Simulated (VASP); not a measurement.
# Re3W (I4/mmm) in VASP: single point with r2SCAN

Aim: the single point of Re3W with r2SCAN.

All numbers are computed with VASP 6.6.1; they aren't measurements. Logs are shortened: lines on timing, memory, paths and dates and some standing lists are left out, and cuts for length are marked.

## (1) The cell of the first run

It takes space group I4/mmm (No. 139, tetragonal). Conventional cell: a = 3.920 Å, b = 3.920 Å, c = 7.847 Å, α = 90.00°, β = 90.00°, γ = 90.00°. Re (site symmetry -4m2) has 8 Re at 2.77 Å and 4 W at 2.77 Å within 3.7 Å. Within 3.7 Å of Re (site symmetry 4/mmm) lie 4 W at 2.77 Å and 8 Re at 2.77 Å. W (site symmetry 4/mmm) has 12 Re at 2.77 Å within 3.7 Å.

## (2) Single point, r2SCAN

Contents of POSCAR:

```
Re3W
1.0
   -1.9601604493      1.9601604493      3.9237083937
    1.9601604493     -1.9601604493      3.9237083937
    1.9601604493      1.9601604493     -3.9237083937
Re W
3 1
Direct
    0.7500000000      0.2500000000      0.5000000000
    0.2500000000      0.7500000000      0.5000000000
    0.5000000000      0.5000000000      0.0000000000
    0.0000000000      0.0000000000      0.0000000000
```

Contents of INCAR.step1:

```
  ALGO = Normal
  EDIFF = 1E-4
  ENCUT = 520
  GGA = PE
  ISMEAR = 0
  LASPH = T
  LCHARG = F
  LREAL = F
  LWAVE = T
  NBANDS = 26
  NELM = 100
  PREC = Accurate
  SIGMA = 0.1
```

Contents of INCAR.step2:

```
  ALGO = Normal
  EDIFF = 1E-7
  ENCUT = 520
  ISIF = 2
  ISMEAR = 0
  ISTART = 1
  LASPH = T
  LCHARG = F
  LMIXTAU = T
  LREAL = F
  LWAVE = F
  METAGGA = R2SCAN
  NBANDS = 26
  NELM = 100
  PREC = Accurate
  SIGMA = 0.1
```

Contents of KPOINTS:

```
k-points
0
Gamma
  16 16 16
```

Potentials or basis: VASP PAW PBE potentials, release 64 (Re, W_sv).

Started as:

```
cat potpaw_PBE.64/Re/POTCAR potpaw_PBE.64/W_sv/POTCAR > POTCAR
cp INCAR.step1 INCAR
mpirun -np 1 vasp_std > vasp.out
cp INCAR.step2 INCAR
mpirun -np 1 vasp_std > vasp.out
```

OUTCAR:

```text
EDIFF = 1E-7
   ENCUT = 520
   ISIF = 2
   ISMEAR = 0
   ISTART = 1
   LASPH = T
   LREAL = F
   METAGGA = R2SCAN
   NELM = 100
   PREC = Accurate

 ion  position               nearest neighbor table
   1  0.750  0.250  0.500-   2 2.77   2 2.77   2 2.77   2 2.77   4 2.77   3 2.77   4 2.77   4 2.77
                             3 2.77   3 2.77   4 2.77   3 2.77
   2  0.250  0.750  0.500-   1 2.77   1 2.77   1 2.77   1 2.77   4 2.77   3 2.77   4 2.77   3 2.77
                             4 2.77   4 2.77   3 2.77   3 2.77
   3  0.500  0.500  0.000-   4 2.77   4 2.77   4 2.77   4 2.77   2 2.77   1 2.77   2 2.77   1 2.77
                             2 2.77   2 2.77   1 2.77   1 2.77
   4  0.000  0.000  0.000-   3 2.77   3 2.77   3 2.77   3 2.77   2 2.77   1 2.77   2 2.77   2 2.77
                             1 2.77   1 2.77   2 2.77   1 2.77

  LATTYP: Found a body centered tetragonal cell.
 ALAT       =     3.9203208986
 C/A-ratio  =     2.0017281724

  Lattice vectors:

 A1 = (  -1.9601604493,   1.9601604493,   3.9237083937)
 A2 = (   1.9601604493,  -1.9601604493,   3.9237083937)
 A3 = (   1.9601604493,   1.9601604493,  -3.9237083937)

Analysis of symmetry for initial positions (statically):
=====================================================================
 Subroutine PRICEL returns:
 Original cell was already a primitive cell.

 Routine SETGRP: Setting up the symmetry group for a
 body centered tetragonal supercell.

 Subroutine GETGRP returns: Found 16 space group operations
 (whereof 16 operations were pure point group operations)
 out of a pool of 16 trial point group operations.

The static configuration has the point symmetry D_4h.

Analysis of symmetry for dynamics (positions and initial velocities):
=====================================================================
 Subroutine PRICEL returns:
 Original cell was already a primitive cell.

 Routine SETGRP: Setting up the symmetry group for a
 body centered tetragonal supercell.

 Subroutine GETGRP returns: Found 16 space group operations
 (whereof 16 operations were pure point group operations)
 out of a pool of 16 trial point group operations.

The dynamic configuration has the point symmetry D_4h.

 Subroutine INISYM returns: Found 16 space group operations
 (whereof 16 operations are pure point group operations),
 and found     1 'primitive' translations

----------------------------------------------------------------------------------------

                                     Primitive cell

  volume of cell :      60.3031

  direct lattice vectors                    reciprocal lattice vectors
    -1.960160449  1.960160449  3.923708394     0.000000000  0.255081159  0.127430469
     1.960160449 -1.960160449  3.923708394     0.255081159  0.000000000  0.127430469
     1.960160449  1.960160449 -3.923708394     0.255081159  0.255081159  0.000000000

  length of vectors
     4.804159191  4.804159191  4.804159191     0.285140180  0.285140180  0.360739235

  position of ions in fractional coordinates (direct lattice)
     0.750000000  0.250000000  0.500000000
     0.250000000  0.750000000  0.500000000
     0.500000000  0.500000000  0.000000000
     0.000000000  0.000000000  0.000000000

  ion indices of the primitive-cell ions
   primitive index   ion index
                 1           1
                 2           2
                 3           3
                 4           4

----------------------------------------------------------------------------------------

 KPOINTS: k-points

Automatic generation of k-mesh.
 Grid dimensions read from file:
 generate k-points for:   16   16   16

 Generating k-lattice:

  Cartesian coordinates                     Fractional coordinates (reciprocal lattice)
     0.000000000  0.015942572  0.007964404     0.062500000  0.000000000  0.000000000
     0.015942572  0.000000000  0.007964404     0.000000000  0.062500000  0.000000000
     0.015942572  0.015942572  0.000000000     0.000000000  0.000000000  0.062500000

  Length of vectors
     0.017821261  0.017821261  0.022546202

  Shift w.r.t. Gamma in fractional coordinates (k-lattice)
     0.000000000  0.000000000  0.000000000

 Subroutine IBZKPT returns following result:
 ===========================================

 Found    349 irreducible k-points:

 Following reciprocal coordinates:
            Coordinates               Weight
  0.000000  0.000000  0.000000      1.000000
  0.062500  0.000000  0.000000      8.000000
  0.125000  0.000000  0.000000      8.000000
  0.187500  0.000000  0.000000      8.000000
  0.250000  0.000000  0.000000      8.000000
  0.312500  0.000000  0.000000      8.000000
[... 16 lines left out ...]
 -0.125000  0.062500  0.000000     16.000000
 -0.062500  0.062500  0.000000      4.000000
 [... further k-points ...]
   k-points           NKPTS =    349   k-points in BZ     NKDIM =    349   number of bands    NBANDS=     26
   number of dos      NEDOS =    301   number of ions     NIONS =      4
   total plane-waves  NPLWV =  46656
   dimension x,y,z NGX =    36 NGY =   36 NGZ =   36
   dimension x,y,z NGXF=    72 NGYF=   72 NGZF=   72
   ions per type =               3   1
   NGX,Y,Z   is equivalent  to a cutoff of  12.46, 12.46, 12.46 a.u.
   NGXF,Y,Z  is equivalent  to a cutoff of  24.92, 24.92, 24.92 a.u.
 SYSTEM =  unknown system
   PREC   = accura    normal or accurate (medium, high low for compatibility)
   ISTART =      1    job   : 0-new  1-cont  2-samecut
   ICHARG =      0    charge: 1-file 2-atom 10-const
   ISPIN  =      1    spin polarized calculation?
   LNONCOLLINEAR =      F non collinear calculations
   LSORBIT =      F    spin-orbit coupling
   LASPH  =      T    aspherical Exc in radial PAW
   ENCUT  =  520.0 eV  38.22 Ry    6.18 a.u.   8.93  8.93  8.93*2*pi/ulx,y,z
   NELM   =    100;   NELMIN=  2; NELMDL=  0     # of ELM steps
   EDIFF  = 0.1E-06   stopping-criterion for ELM
   LREAL  =      F    real-space projection
   EDIFFG = 0.1E-05   stopping-criterion for IOM
   NSW    =      0    number of steps for IOM
   IBRION =     -1    ionic relax: 0-MD 1-quasi-New 2-CG
   NFREE  =      0    steps in history (QN), initial steepest desc. (CG)
   ISIF   =      2    stress and relaxation
   ISYM   =      2    0-nonsym 1-usesym 2-fastsym
   POTIM  = 0.5000    time-step for ionic-motion
   TEBEG  =    0.0;   TEEND  =   0.0 temperature during run
   PSTRESS=    0.0 pullay stress
   NELECT =      35.0000    total number of electrons
   NUPDOWN=      -1.0000    fix difference up-down
   EMIN   =  10.00;   EMAX   =-10.00  energy-range for DOS
   EFERMI =   0.00;   METHOD = LEGACY
   ISMEAR =     0;   SIGMA  =   0.10  broadening in eV -4-tet -1-fermi 0-gaus
   EFERMI_NEDOS =   21; number of points for ismear=-14 and -15
   IALGO  =     38    algorithm
   IMIX   =      4    mixing-type and parameters
     AMIX     =   0.40;   BMIX     =  1.00
     AMIX_MAG =   1.60;   BMIX_MAG =  1.00
  volume/ion in A,a.u.               =      15.08       101.74
  Fermi-wavevector in a.u.,A,eV,Ry     =   1.365581  2.580574 25.372307  1.864812
  Thomas-Fermi vector in A             =   2.491797
   LORBIT       =      0    0 simple, 1 ext, 2 COOP (PROOUT), +10 PAW based schemes
   METAGGA = R2SCAN    functional components
   LHFCALC =     F    Hartree Fock is set to
   AEXX    =    0.0000 exact exchange contribution
   IVDW    =     0    specifies the selected vdW correction
   LEPSILON=     F    determine dielectric tensor
   LRPA    =     F    only Hartree local field effects (RPA)
 non-spin polarized calculation
 Gauss-broadening in eV      SIGMA  =   0.10
  energy-cutoff  :      520.00
  volume of cell :       60.30
 maximum number of plane-waves:      1654
   NGX = 17   NGY = 17   NGZ = 17

 number of electron      35.0000001 magnetization

 Free energy of the ion-electron system (eV)
  ---------------------------------------------------
  ext. energy  EPLUGINS =         0.00000000
  ---------------------------------------------------
  free energy    TOTEN  =      -208.14304127 eV

  energy without entropy =     -208.12863830  energy(sigma->0) =     -208.13583979

 E-fermi :   8.6297     XC(G=0): -14.9513

 val. band max:        8.6267445242   @ k =  -0.1250   0.2500   0.1250
 cond. band min:       8.6320138329   @ k =   0.3125   0.1250   0.0625
 fundamental gap:      0.0052693087
 Fermi energy:         8.6296516092

 k-point     1 :       0.0000    0.0000    0.0000
  band No.  band energies     occupation
      1     -67.0365      2.00000
      2     -30.6374      2.00000
      3     -30.6374      2.00000
      4     -30.6093      2.00000
      5      -1.6917      2.00000
      6       1.8749      2.00000
[... 18 lines left out ...]
     25      13.7081      0.00000
     26      14.1799      0.00000

 k-point     2 :       0.0625    0.0000    0.0000
  band No.  band energies     occupation
      1     -67.0365      2.00000
      2     -30.6385      2.00000
      3     -30.6377      2.00000
      4     -30.6095      2.00000
      5      -1.6125      2.00000
      6       1.9342      2.00000
[... 18 lines left out ...]
     25      14.0031      0.00000
     26      14.0686      0.00000

 k-point     3 :       0.1250    0.0000    0.0000
  band No.  band energies     occupation
      1     -67.0363      2.00000
      2     -30.6416      2.00000
      3     -30.6384      2.00000
      4     -30.6101      2.00000
      5      -1.3787      2.00000
      6       2.1093      2.00000
[... 572 lines left out ...]
 k-point    23 :      -0.1250    0.0625    0.0000
  band No.  band energies     occupation
      1     -67.0363      2.00000
      2     -30.6431      2.00000
      3     -30.6384      2.00000
      4     -30.6097      2.00000
      5      -1.3635      2.00000
      6       2.1303      2.00000
[... 18 lines left out ...]
     25      13.5983      0.00000
     26      15.1697      0.00000

 k-point    24 :      -0.0625    0.0625    0.0000
  band No.  band energies     occupation
      1     -67.0365      2.00000
      2     -30.6399      2.00000
      3     -30.6377      2.00000
      4     -30.6094      2.00000
      5      -1.5654      2.00000
      6       1.9767      2.00000
[... 18 lines left out ...]
     25      13.8393      0.00000
     26      14.4839      0.00000

 [... further k-points ...]

------------------------ aborting loop because EDIFF is reached ----------------------------------------

  FORCE on cell =-STRESS in cart. coord.  units (eV):
  Direction    XX          YY          ZZ          XY          YZ          ZX
  --------------------------------------------------------------------------------------
  -------------------------------------------------------------------------------------
  Total        0.2047097      0.2047097      0.2210585      0.0000000      0.0000000      0.0000000
  in kB        5.4388759      5.4388759      5.8732404      0.0000000      0.0000000      0.0000000
  external PRESSURE =       5.5836640 kB  Pullay stress =       0.0000000 kB

 VOLUME and BASIS-vectors are now :
 -----------------------------------------------------------------------------
  energy-cutoff  :      520.00
  volume of cell :       60.30
      direct lattice vectors                 reciprocal lattice vectors
    -1.960160449  1.960160449  3.923708394     0.000000000  0.255081159  0.127430469
     1.960160449 -1.960160449  3.923708394     0.255081159  0.000000000  0.127430469
     1.960160449  1.960160449 -3.923708394     0.255081159  0.255081159  0.000000000

 POSITION                                       TOTAL-FORCE (eV/Angst)
 -----------------------------------------------------------------------------------
      0.00000      1.96016      1.96185         0.000000     -0.000000     -0.000000
      1.96016      0.00000      1.96185        -0.000000     -0.000000     -0.000000
      0.00000      0.00000      3.92371         0.000000      0.000000      0.000000
      0.00000      0.00000      0.00000         0.000000      0.000000      0.000000
 -----------------------------------------------------------------------------------
    total drift:                               -0.000000      0.000000      0.000000

  FREE ENERGIE OF THE ION-ELECTRON SYSTEM (eV)
  ---------------------------------------------------
  free  energy   TOTEN  =      -208.1430412680 eV

  energy  without entropy=     -208.1286383047  energy(sigma->0) =     -208.13583979
```

Wall time 70 min (1 thread of Intel Xeon 8259CL, shared host); peak memory 0.61 GiB.

Results:

| Quantity | Value |
| --- | --- |
| Free energy | -208.1430 eV |
| Pressure | 0.6 GPa |
| Band gap on the k mesh | zero (an odd number of electrons rules out a gap without spin polarisation) |

Levels at points of the mesh, in eV from the Fermi level:
```
           k point  band 15  band 16  band 17  band 18  band 19  band 20
(0.00, 0.00, 0.00)    -1.59    -1.59     0.33     0.74     1.76     1.97
(0.50, 0.00, 0.00)    -2.13    -1.73     0.44     0.45     0.57     0.79
(0.50, 0.50, 0.00)    -1.79    -1.63    -0.21     0.21     0.30     0.36
(0.50, 0.50, 0.50)     0.44     0.44     0.94     0.94     2.59     2.95
```

Caveat: the PAW data sets were made with another functional, which shifts forces and pressure a little; spin-orbit coupling is left out, which moves the levels of the heavy elements.
